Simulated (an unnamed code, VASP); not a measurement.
This is a calculation of NaLa for VASP 6.6.1.

The input INCAR:

```
  ALGO = Fast
  EDIFF = 1E-6
  ENCUT = 520
  GGA = PE
  ISIF = 2
  ISMEAR = -1
  LASPH = True
  LCHARG = False
  LREAL = False
  LWAVE = False
  NBANDS = 16
  NELM = 100
  PREC = Accurate
  SIGMA = 0.05
```

Contents of KPOINTS:

```
k-points
0
Gamma
  7 7 4
```

POSCAR

```
NaLa
1.0
    3.7505007994      0.0000000000      0.0000000000
   -1.8752503997      3.2480289692      0.0000000000
    0.0000000000      0.0000000000      6.4837820000
La Na
1 1
Direct
    0.3333333333      0.6666666667      0.5000000000
    0.0000000000      0.0000000000      0.0000000000
```

Potentials or basis: VASP PAW PBE potentials, release 64 (La, Na_pv).

Command:

```bash
$ cat potpaw_PBE.64/La/POTCAR potpaw_PBE.64/Na_pv/POTCAR > POTCAR
$ mpirun -np 1 vasp_std > vasp.out
```

Question: Set up the same calculation for the unnamed code. Potentials there: unnamed-code PAW.

Answer: As run (the cutoff follows the program's own potentials):

The input input.yaml:

```yaml
crystal:
  lattice:
    - [3.7505007994, 0.0, 0.0]
    - [-1.8752503997, 3.2480289692, 0.0]
    - [0.0, 0.0, 6.483782]
  atoms:
    - { symbol: La, position: [0.3333333333, 0.6666666667, 0.5] }
    - { symbol: Na, position: [0.0, 0.0, 0.0] }
hamiltonian:
  xc: pbe
  pseudopotentials: { kind: paw }
kpoints:
  mp_grid: { grid: [7, 7, 4] }
scf:
  occupations: { method: fermi_dirac, width: 0.05 }
output:
  forces: true
  stress: true
  eigenvalues: true
```

Potentials or basis: unnamed-code PAW.

Command:

```console
$ dft run input.yaml --threads 2 --pin off --max-ram 5632MiB --backend cpu --events-out ev --progress --plain --runs-dir out
```

Both were run:

|  | VASP | unnamed code | unnamed code less VASP |
| --- | --- | --- | --- |
| gap on the k mesh at the Fermi level (eV) | none | none | - |
| pressure (GPa) | -1.5 | -1.5 | +0.01 |
| largest component of the traceless stress (GPa) | 1.20 | 1.24 | +0.043 |

A gap of «none» marks a metal or a gap that the smearing closes. The functional is the same, so the differences come from potentials, cutoffs and numerics. The two sets of potentials don't hold the same shells in valence.

Spin-orbit coupling is left out, which matters for the levels of La.

How long it took:

|  | VASP | unnamed code |
| --- | --- | --- |
| wall time | not given | 0.48 s |
| run on | 1 core | 2 threads |
| processor | Intel Xeon 6975P-C (Granite Rapids) | AMD EPYC 9R45 (Zen 5) |
| launch command | `mpirun -np 1 vasp_std > vasp.out` | `dft run input.yaml --threads 2 --pin off --max-ram 5632MiB --backend cpu --events-out ev --progress --plain --runs-dir out` |

Each run was timed once on a shared host, so it is rough. A time includes anything else that the run computed. The unnamed code was a development build.
